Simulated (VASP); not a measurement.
## LaTl: single point with r2SCAN

The system is LaTl.

```
La Tl
1.0
     3.97753    0.00000    0.00000
     0.00000    3.97753    0.00000
     0.00000    0.00000    3.97753
La Tl
1 1
Direct
  0.00000 0.00000 0.00000
  0.50000 0.50000 0.50000
```

```yaml
Program: VASP 6.6.1
Task: single point
Functional: r2SCAN
Potentials_or_basis: VASP PAW PBE potentials, release 64 (La, Tl_d)
Cutoff: 520 eV
k_mesh: 12 × 12 × 12
Occupations: tetrahedron
Spin: no spin polarisation
Dipole_correction: no
Further_INCAR_settings: ALGO = Normal; EDIFF = 1e-06; NBANDS = 19
```

- Pressure: -0.1 GPa
- Band gap on the k mesh: zero (bands 12 and 13 overlap by 2.78 eV)

Levels at points of the mesh, in eV from the Fermi level:
| k point | band 8 | band 9 | band 10 | band 11 | band 12 | band 13 | band 14 | band 15 | band 16 | band 17 |
| --- | --- | --- | --- | --- | --- | --- | --- | --- | --- | --- |
| (0.00, 0.00, 0.00) | -11.75 | -11.75 | -8.36 | -0.21 | -0.21 | 1.55 | 1.55 | 1.55 | 1.89 | 1.89 |
| (0.50, 0.00, 0.00) | -11.74 | -11.68 | -6.47 | -3.21 | 0.07 | 0.59 | 0.59 | 1.70 | 1.84 | 1.97 |
| (0.50, 0.50, 0.00) | -11.80 | -11.57 | -6.60 | -0.65 | -0.65 | 0.36 | 1.65 | 1.85 | 1.85 | 2.18 |
| (0.50, 0.50, 0.50) | -11.57 | -11.57 | -4.96 | -2.56 | -2.56 | -2.56 | 1.92 | 1.92 | 1.92 | 2.14 |

It took 8.2 min on 1 thread of Intel Xeon 8259CL, with other jobs on the host, peak memory 0.27 GiB.

Caveat: the PAW data sets were made with another functional, which shifts forces and pressure a little; spin-orbit coupling is left out, which moves the levels of the heavy elements.
